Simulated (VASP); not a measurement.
# CaSiAu (P-6m2) in VASP: electric field gradients with PBEsol

Aim: the electric field gradients of CaSiAu with PBEsol.

Everything below comes from runs of VASP 6.6.1. Logs are shortened: lines on timing, memory, paths and dates and some standing lists are left out, and cuts for length are marked.

## (1) The cell of the first run

It takes space group P-6m2 (No. 187, hexagonal). The conventional cell has a = 4.328 Å, b = 4.328 Å, c = 3.942 Å, α = 90.00°, β = 90.00°, γ = 120.00°. Ca (site symmetry -6m2) has 6 Si at 3.18 Å and 6 Au at 3.18 Å and 8 Ca at 3.94 to 4.33 Å within 4.4 Å. Within 3.3 Å of Si (site symmetry -6m2) lie 3 Au at 2.50 Å and 6 Ca at 3.18 Å. Au (site symmetry -6m2) has 3 Si at 2.50 Å and 6 Ca at 3.18 Å within 3.3 Å.

## (2) Electric field gradients, PBEsol (21.31 Å³/atom)

File INCAR:

```
SYSTEM = CaSiAu
PREC     = Accurate       ! precision mode
ENCUT    = 400            ! plane-wave cutoff, eV
EDIFF    = 1E-8           ! SCF threshold, eV
ISMEAR   = -1             ! smearing method
SIGMA    = 0.05           ! smearing width, eV
LREAL    = .False.        ! projectors in reciprocal space
LASPH    = .True.         ! aspherical terms in the spheres
NELM     = 120            ! most SCF steps
ALGO     = Normal         ! electronic algorithm
ISIF     = 2              ! what is computed and relaxed
LWAVE    = .False.        ! write WAVECAR
LCHARG   = .False.        ! write CHGCAR
GGA      = PS             ! functional
LEFG     = .True.       
NBANDS   = 20             ! bands
GGA_COMPAT= .False.
```

File KPOINTS:

```
Automatic mesh
0
Gamma
  10 10 9
  0 0 0
```

File POSCAR:

```
CaSiAu
1.0
    4.3275936236      0.0000000000      0.0000000000
   -2.1637968118      3.7478060153      0.0000000000
    0.0000000000      0.0000000000      3.9424951600
Ca Si Au
1 1 1
Direct
    0.0000000000      0.0000000000      0.0000000000
    0.6666666667      0.3333333333      0.5000000000
    0.3333333333      0.6666666667      0.5000000000
```

Potentials or basis: VASP PAW PBE potentials, release 64 (Ca_sv, Si, Au).

The run is started by

```console
cat potpaw_PBE.64/Ca_sv/POTCAR potpaw_PBE.64/Si/POTCAR potpaw_PBE.64/Au/POTCAR > POTCAR
mpirun -np 1 vasp_std > vasp.out
```

OUTCAR:

```text
SYSTEM = CaSiAu
   PREC = Accurate
   ENCUT = 400
   EDIFF = 1E-8
   ISMEAR = -1
   LREAL = .False.
   LASPH = .True.
   NELM = 120
   ISIF = 2
   GGA = PS

 ion  position               nearest neighbor table
   1  0.000  0.000  0.000-   3 3.18   3 3.18   3 3.18   3 3.18   3 3.18   3 3.18
   2  0.667  0.333  0.500-   3 2.50   3 2.50   3 2.50
   3  0.333  0.667  0.500-   2 2.50   2 2.50   2 2.50   1 3.18   1 3.18   1 3.18   1 3.18   1 3.18
                             1 3.18

  LATTYP: Found a hexagonal cell.
 ALAT       =     4.3275936236
 C/A-ratio  =     0.9110132565

  Lattice vectors:

 A1 = (   4.3275936236,   0.0000000000,   0.0000000000)
 A2 = (  -2.1637968118,   3.7478060153,   0.0000000000)
 A3 = (   0.0000000000,   0.0000000000,   3.9424951600)

Analysis of symmetry for initial positions (statically):
=====================================================================
 Subroutine PRICEL returns:
 Original cell was already a primitive cell.

 Routine SETGRP: Setting up the symmetry group for a
 hexagonal supercell.

 Subroutine GETGRP returns: Found 12 space group operations
 (whereof 12 operations were pure point group operations)
 out of a pool of 24 trial point group operations.

The static configuration has the point symmetry D_3h.

Analysis of symmetry for dynamics (positions and initial velocities):
=====================================================================
 Subroutine PRICEL returns:
 Original cell was already a primitive cell.

 Routine SETGRP: Setting up the symmetry group for a
 hexagonal supercell.

 Subroutine GETGRP returns: Found 12 space group operations
 (whereof 12 operations were pure point group operations)
 out of a pool of 24 trial point group operations.

The dynamic configuration has the point symmetry D_3h.

 Subroutine INISYM returns: Found 12 space group operations
 (whereof 12 operations are pure point group operations),
 and found     1 'primitive' translations

----------------------------------------------------------------------------------------

                                     Primitive cell

  volume of cell :      63.9433
[... 121 lines left out ...]
   LRPA    =     F    only Hartree local field effects (RPA)
 non-spin polarized calculation
  energy-cutoff  :      400.00
  volume of cell :       63.94
 maximum number of plane-waves:      1172
   NGX = 15   NGY = 15   NGZ = 13

 number of electron      24.9999994 magnetization

 Free energy of the ion-electron system (eV)
  ---------------------------------------------------
  ext. energy  EPLUGINS =         0.00000000
  ---------------------------------------------------
  free energy    TOTEN  =       -13.86466081 eV

  energy without entropy =      -13.85388261  energy(sigma->0) =      -13.85927171

 E-fermi :   5.8740     XC(G=0): -10.4118

 val. band max:        5.8563232900   @ k =   0.5000   0.0000   0.4444
 cond. band min:       5.8793009457   @ k =   0.2000   0.1000   0.1111
 fundamental gap:      0.0229776557
 Fermi energy:         5.8740395616

 k-point     1 :       0.0000    0.0000    0.0000
  band No.  band energies     occupation
      1     -34.6712      2.00000
      2     -15.7802      2.00000
      3     -15.7802      2.00000
      4     -15.7501      2.00000
      5      -3.9385      2.00000
      6      -0.0073      2.00000
[... 541 lines left out ...]
     19      11.8835      0.00000
     20      12.3360      0.00000

 [... further k-points ...]
[... 5 lines left out ...]
  --------------------------------------------------------------------------------------
  -------------------------------------------------------------------------------------
  Total       -0.9233791     -0.9233791     -0.4670429     -0.0000000      0.0000000      0.0000000
  in kB      -23.1364041    -23.1364041    -11.7023361     -0.0000000      0.0000000      0.0000000
  external PRESSURE =     -19.3250481 kB  Pullay stress =       0.0000000 kB

 VOLUME and BASIS-vectors are now :
 -----------------------------------------------------------------------------
  energy-cutoff  :      400.00
  volume of cell :       63.94
      direct lattice vectors                 reciprocal lattice vectors
     4.327593624  0.000000000  0.000000000     0.231075301  0.133411387  0.000000000
    -2.163796812  3.747806015  0.000000000     0.000000000  0.266822775  0.000000000
     0.000000000  0.000000000  3.942495160     0.000000000  0.000000000  0.253646475

 POSITION                                       TOTAL-FORCE (eV/Angst)
 -----------------------------------------------------------------------------------
      0.00000      0.00000      0.00000         0.000000     -0.000000      0.000000
      2.16380      1.24927      1.97125         0.000000     -0.000000      0.000000
     -0.00000      2.49854      1.97125        -0.000000      0.000000      0.000000
 -----------------------------------------------------------------------------------
    total drift:                                0.000001     -0.000000     -0.000000

  FREE ENERGIE OF THE ION-ELECTRON SYSTEM (eV)
  ---------------------------------------------------
  free  energy   TOTEN  =       -13.8646608124 eV

  energy  without entropy=      -13.8538826114  energy(sigma->0) =      -13.85927171

 Electric field gradients (V/A^2)
---------------------------------------------------------------------
 ion       V_xx      V_yy      V_zz      V_xy      V_xz      V_yz
---------------------------------------------------------------------
   1       1.080     1.079    -2.159    -0.001     0.000     0.000
   2     -14.602   -14.602    29.205     0.000     0.000     0.000
   3    -248.520  -248.520   497.040     0.000     0.000     0.000
---------------------------------------------------------------------

 Electric field gradients after diagonalization (V/A^2)
 (convention: |V_zz| > |V_xx| > |V_yy|)
----------------------------------------------------------------------
 ion       V_xx      V_yy      V_zz     asymmetry (V_yy - V_xx)/ V_zz
----------------------------------------------------------------------
   1       1.081     1.078    -2.159       0.001
   2     -14.602   -14.602    29.205       0.000
   3    -248.520  -248.520   497.040       0.000
----------------------------------------------------------------------

           NMR quadrupolar parameters

 Cq : quadrupolar parameter    Cq=e*Q*V_zz/h
 eta: asymmetry parameters     (V_yy - V_xx)/ V_zz
 Q  : nuclear electric quadrupole moment in mb (millibarn)
----------------------------------------------------------------------
 ion       Cq(MHz)       eta       Q (mb)
----------------------------------------------------------------------
   1      -0.005       0.001       1.000
   2       0.071       0.000       1.000
   3       1.202       0.000       1.000
----------------------------------------------------------------------
```

stdout:

```text
POSCAR found type information on POSCAR CaSiAu
 POSCAR found :  3 types and       3 ions
 scaLAPACK will be used
 -----------------------------------------------------------------------------
|                                                                             |
|                                                                             |
|     You enforced a specific xc type in the INCAR file but a different       |
|     I HOPE YOU KNOW WHAT YOU ARE DOING!                                     |
|                                                                             |
 -----------------------------------------------------------------------------

 LDA part: xc-table for (Slater+PW92), standard interpolation
 POSCAR, INCAR and KPOINTS ok, starting setup
 FFT: planning ... GRIDC
 FFT: planning ... GRID_SOFT
 FFT: planning ... GRID
 WAVECAR not read
 entering main loop
ion   1

ion   2

ion   3
```

Run time: 72 s. Hardware: 1 thread of Intel Xeon 8481C, shared host; peak memory 0.21 GiB.

What came out:

```yaml
Free_energy: -13.8647 eV
Pressure: -1.9 GPa
Band_gap_on_the_k_mesh: zero (an odd number of electrons rules out a gap without spin polarisation)
Largest_electric_field_gradient_by_atom: Ca -2.2; Si +29.2; Au +497.0 V/Å²
```

Stress tensor (GPa, compression positive):
```
-2.31  0.00  0.00
 0.00 -2.31  0.00
 0.00  0.00 -1.17
```

Levels at points of the mesh, in eV from the Fermi level:
| k point | band 10 | band 11 | band 12 | band 13 | band 14 | band 15 |
| --- | --- | --- | --- | --- | --- | --- |
| (0.00, 0.00, 0.00) | -4.65 | 0.32 | 0.53 | 0.53 | 0.89 | 2.70 |
| (0.50, 0.00, 0.00) | -4.75 | -4.72 | -0.93 | 0.90 | 1.18 | 4.11 |

Electric field gradients, principal values (V/Å²):
```tsv
atom	least	middle	greatest (by size)
1 Ca	1.078	1.081	-2.159
2 Si	-14.602	-14.602	29.205
3 Au	-248.520	-248.520	497.040
```

Caveat: without QUAD_EFG the Cq values of the log hold for a quadrupole moment of 1 mb, not for the nuclei; the PAW data sets were made with another functional, which shifts forces and pressure a little; spin-orbit coupling is left out, which moves the levels of the heavy elements.

The gap in the log of VASP goes by the Fermi energy; the results here count the filled bands.